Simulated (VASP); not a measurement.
# HoBrO (P4/nmm) in VASP: single point with PBEsol+D3(BJ)

Aim: the single point of HoBrO with PBEsol+D3(BJ).

Everything below comes from runs of VASP 6.6.1. Logs are shortened: lines on timing, memory, paths and dates and some standing lists are left out, and cuts for length are marked.

### 1 The cell of the first run

Symmetry: P4/nmm, No. 129, tetragonal system. The conventional cell has a = 3.777 Å, b = 3.777 Å, c = 7.664 Å, α = 90.00°, β = 90.00°, γ = 90.00°. Within 2.9 Å of Ho (site symmetry 4mm) lie 4 O at 2.21 Å. Br (site symmetry 4mm) has 6 Ho at 3.08 to 3.84 Å and 4 O at 3.28 Å and 8 Br at 3.53 to 3.78 Å within 4.1 Å. Within 2.9 Å of O (site symmetry -4m2) lie 4 Ho at 2.21 Å and 4 O at 2.67 Å.

### 2 Single point, PBEsol+D3(BJ), collinear spin, ferromagnetic start

File INCAR:

```
SYSTEM = HoBrO
PREC = Accurate
ENCUT = 520
EDIFF = 1E-6
ISMEAR = 0
SIGMA = 0.02
LREAL = .False.
LASPH = .True.
NELM = 150
ALGO = Normal
ISIF = 2
LWAVE = .False.
LCHARG = .True.
ISPIN = 2
MAGMOM = 4 4 0 0 0 0
LORBIT = 11
LMAXMIX = 6
GGA = PS
IVDW = 12
LELF = .True.
LVHAR = .True.
NBANDS = 47
```

File KPOINTS:

```
Automatic mesh
0
Gamma
  6 6 2
  0 0 0
```

File POSCAR:

```
HoBrO
1.0
    3.7769555356      0.0000000000      0.0000000000
    0.0000000000      3.7769555356      0.0000000000
    0.0000000000      0.0000000000      7.6643361976
Ho Br O
2 2 2
Direct
    0.5000000000      0.0000000000      0.1494663259
    0.0000000000      0.5000000000      0.8505336741
    0.5000000000      0.0000000000      0.6502157079
    0.0000000000      0.5000000000      0.3497842921
    0.5000000000      0.5000000000      0.0000000000
    0.0000000000      0.0000000000      0.0000000000
```

Potentials or basis: VASP PAW PBE potentials, release 64 (Ho, Br, O).

Command:

```console
> cat potpaw_PBE.64/Ho/POTCAR potpaw_PBE.64/Br/POTCAR potpaw_PBE.64/O/POTCAR > POTCAR
> mpirun -np 1 vasp_std > vasp.out
```

OUTCAR:

```text
SYSTEM = HoBrO
   PREC = Accurate
   ENCUT = 520
   EDIFF = 1E-6
   ISMEAR = 0
   LREAL = .False.
   LASPH = .True.
   NELM = 150
   ISIF = 2
   ISPIN = 2
   LORBIT = 11
   GGA = PS
   IVDW = 12
 IVDW          = 12

 ion  position               nearest neighbor table
   1  0.500  0.000  0.149-   5 2.21   6 2.21   5 2.21   6 2.21   4 3.08   4 3.08   4 3.08   4 3.08
                             2 3.52   2 3.52   2 3.52   2 3.52
   2  0.000  0.500  0.851-   5 2.21   6 2.21   6 2.21   5 2.21   3 3.08   3 3.08   3 3.08   3 3.08
                             1 3.52   1 3.52   1 3.52   1 3.52
   3  0.500  0.000  0.650-   2 3.08   2 3.08   2 3.08   2 3.08
   4  0.000  0.500  0.350-   1 3.08   1 3.08   1 3.08   1 3.08
   5  0.500  0.500  0.000-   1 2.21   2 2.21   1 2.21   2 2.21
   6  0.000  0.000  0.000-   1 2.21   2 2.21   2 2.21   1 2.21

  LATTYP: Found a simple tetragonal cell.
 ALAT       =     3.7769555356
 C/A-ratio  =     2.0292365439

  Lattice vectors:

 A1 = (   3.7769555356,   0.0000000000,   0.0000000000)
 A2 = (   0.0000000000,   3.7769555356,   0.0000000000)
 A3 = (   0.0000000000,   0.0000000000,   7.6643361976)

Analysis of symmetry for initial positions (statically):
=====================================================================
 Subroutine PRICEL returns:
 Original cell was already a primitive cell.

 Routine SETGRP: Setting up the symmetry group for a
 simple tetragonal supercell.

 Subroutine GETGRP returns: Found 16 space group operations
 (whereof  8 operations were pure point group operations)
 out of a pool of 16 trial point group operations.

The static configuration has the point symmetry D_2d.
 The point group associated with its full space group is D_4h.

Analysis of symmetry for dynamics (positions and initial velocities):
=====================================================================
 Subroutine PRICEL returns:
 Original cell was already a primitive cell.

 Routine SETGRP: Setting up the symmetry group for a
 simple tetragonal supercell.

 Subroutine GETGRP returns: Found 16 space group operations
 (whereof  8 operations were pure point group operations)
 out of a pool of 16 trial point group operations.

The dynamic configuration has the point symmetry D_2d.
 The point group associated with its full space group is D_4h.

Analysis of structural, dynamic, and magnetic symmetry:
[... 151 lines left out ...]
   NGX = 15   NGY = 15   NGZ = 29

 number of electron      67.9999949 magnetization       8.0000226

 Free energy of the ion-electron system (eV)
  ---------------------------------------------------
  ext. energy  EPLUGINS =         0.00000000
  ---------------------------------------------------
  free energy    TOTEN  =       -43.99624031 eV

  energy without entropy =      -43.99414649  energy(sigma->0) =      -43.99519340

 E-fermi :   3.0749     XC(G=0): -10.7901

 val. band max:        3.0743331029   @ k =   0.3333   0.0000   0.0000
 cond. band min:       3.0828775752   @ k =   0.1667   0.1667   0.0000
 fundamental gap:      0.0085444723
 Fermi energy:         3.0748730002

 spin component 1

 k-point     1 :       0.0000    0.0000    0.0000
  band No.  band energies     occupation
      1     -44.6993      1.00000
      2     -44.6511      1.00000
      3     -20.2439      1.00000
      4     -19.6200      1.00000
      5     -19.6200      1.00000
      6     -19.3922      1.00000
[... 969 lines left out ...]
     45       9.2043      0.00000
     46       9.2043      0.00000
 Fermi energy:         3.0748730002

 spin component 2

 k-point     1 :       0.0000    0.0000    0.0000
  band No.  band energies     occupation
      1     -43.0297      1.00000
      2     -42.9729      1.00000
      3     -19.3105      1.00000
      4     -18.4604      1.00000
      5     -18.4604      1.00000
      6     -18.2380      1.00000
[... 969 lines left out ...]
     45       9.6161      0.00000
     46       9.6161      0.00000
 [bands above 46 left out]

------------------------ aborting loop because EDIFF is reached ----------------------------------------

 Edisp (eV)   -1.63373

 E8    (eV) :    -1.1120

  FORCE on cell =-STRESS in cart. coord.  units (eV):
  Direction    XX          YY          ZZ          XY          YZ          ZX
  --------------------------------------------------------------------------------------
  -------------------------------------------------------------------------------------
  Total      -0.11340    -0.11340    -0.83499     0.00000     0.00000     0.00000
  in kB      -1.66176    -1.66176   -12.23587     0.00000     0.00000     0.00000
  external pressure =       -5.19 kB  Pullay stress =        0.00 kB

 VOLUME and BASIS-vectors are now :
 -----------------------------------------------------------------------------
  energy-cutoff  :      520.00
  volume of cell :      109.33
      direct lattice vectors                 reciprocal lattice vectors
     3.776955536  0.000000000  0.000000000     0.264763509  0.000000000  0.000000000
     0.000000000  3.776955536  0.000000000     0.000000000  0.264763509  0.000000000
     0.000000000  0.000000000  7.664336198     0.000000000  0.000000000  0.130474443

 POSITION                                       TOTAL-FORCE (eV/Angst)
 -----------------------------------------------------------------------------------
      1.88848      0.00000      1.14556         0.000000      0.000000     -0.183551
      0.00000      1.88848      6.51878         0.000000      0.000000      0.183551
      1.88848      0.00000      4.98347         0.000000      0.000000      0.037860
      0.00000      1.88848      2.68086         0.000000      0.000000     -0.037860
      1.88848      1.88848      0.00000        -0.000000      0.000000      0.000000
      0.00000      0.00000      0.00000        -0.000000      0.000000      0.000000
 -----------------------------------------------------------------------------------
    total drift:                               -0.000000      0.000000      0.000000

  FREE ENERGIE OF THE ION-ELECTRON SYSTEM (eV)
  ---------------------------------------------------
  free  energy   TOTEN  =       -45.6299696065 eV

  energy  without entropy=      -45.6278757904  energy(sigma->0) =      -45.62892270

 total charge

# of ion       s       p       d       f       tot
--------------------------------------------------
    1        2.062   5.766   0.519  10.130  18.477
    2        2.062   5.766   0.519  10.130  18.477
    3        1.602   3.266   0.013   0.000   4.882
    4        1.602   3.266   0.013   0.000   4.882
    5        1.561   3.494   0.000   0.000   5.055
    6        1.561   3.494   0.000   0.000   5.055
--------------------------------------------------
tot         10.450  25.053   1.063  20.261  56.827

 magnetization (x)

# of ion       s       p       d       f       tot
--------------------------------------------------
    1        0.003  -0.027   0.023   3.792   3.791
    2        0.003  -0.027   0.023   3.792   3.791
    3        0.001   0.026   0.000   0.000   0.027
    4        0.001   0.026   0.000   0.000   0.027
    5        0.002   0.099   0.000   0.000   0.100
    6        0.002   0.099   0.000   0.000   0.100
--------------------------------------------------
tot          0.011   0.195   0.046   7.585   7.837
```

stdout:

```text
POSCAR found type information on POSCAR HoBrO
 POSCAR found :  3 types and       6 ions
 scaLAPACK will be used
 -----------------------------------------------------------------------------
|                                                                             |
|                                                                             |
|     You enforced a specific xc type in the INCAR file but a different       |
|     I HOPE YOU KNOW WHAT YOU ARE DOING!                                     |
|                                                                             |
 -----------------------------------------------------------------------------

 LDA part: xc-table for (Slater+PW92), standard interpolation
 POSCAR, INCAR and KPOINTS ok, starting setup
 FFT: planning ... GRIDC
 FFT: planning ... GRID_SOFT
 FFT: planning ... GRID
 WAVECAR not read
 entering main loop
```

It took 18 min on 1 thread of Intel Xeon Platinum 8259CL at 2.50GHz (Skylake/Cascade Lake), shared host; peak memory 0.38 GiB.

Results:

```yaml
Free_energy: -45.6300 eV
Pressure: -0.5 GPa
Largest_force: 0.184 eV/Å
Band_gap_on_the_k_mesh: zero (filled and empty bands overlap)
Net_moment: 8.00 μB per cell
Site_moments: Ho +3.79; Br +0.03; O +0.10 μB
Valence_electrons_inside_the_program's_atomic_spheres: Ho 18.48; Br 4.88; O 5.05
Dispersion_energy_per_atom: -0.272 eV
```

Forces in eV/Å, atoms in the order of the input:
```
Ho   0.000  0.000 -0.184
Ho   0.000  0.000  0.184
Br   0.000  0.000  0.038
Br   0.000  0.000 -0.038
O    0.000  0.000  0.000
O    0.000  0.000  0.000
```

Caveat: the k points lie up to 0.41 Å⁻¹ apart; the magnetic or orbital state may not be the lowest; the PAW data sets were made with another functional, which shifts forces and pressure a little; spin-orbit coupling is left out, which moves the levels of the heavy elements; semilocal functionals describe open f shells poorly, which spoils levels, moments and volumes. The state reached can hang on the start; a lower one may exist.
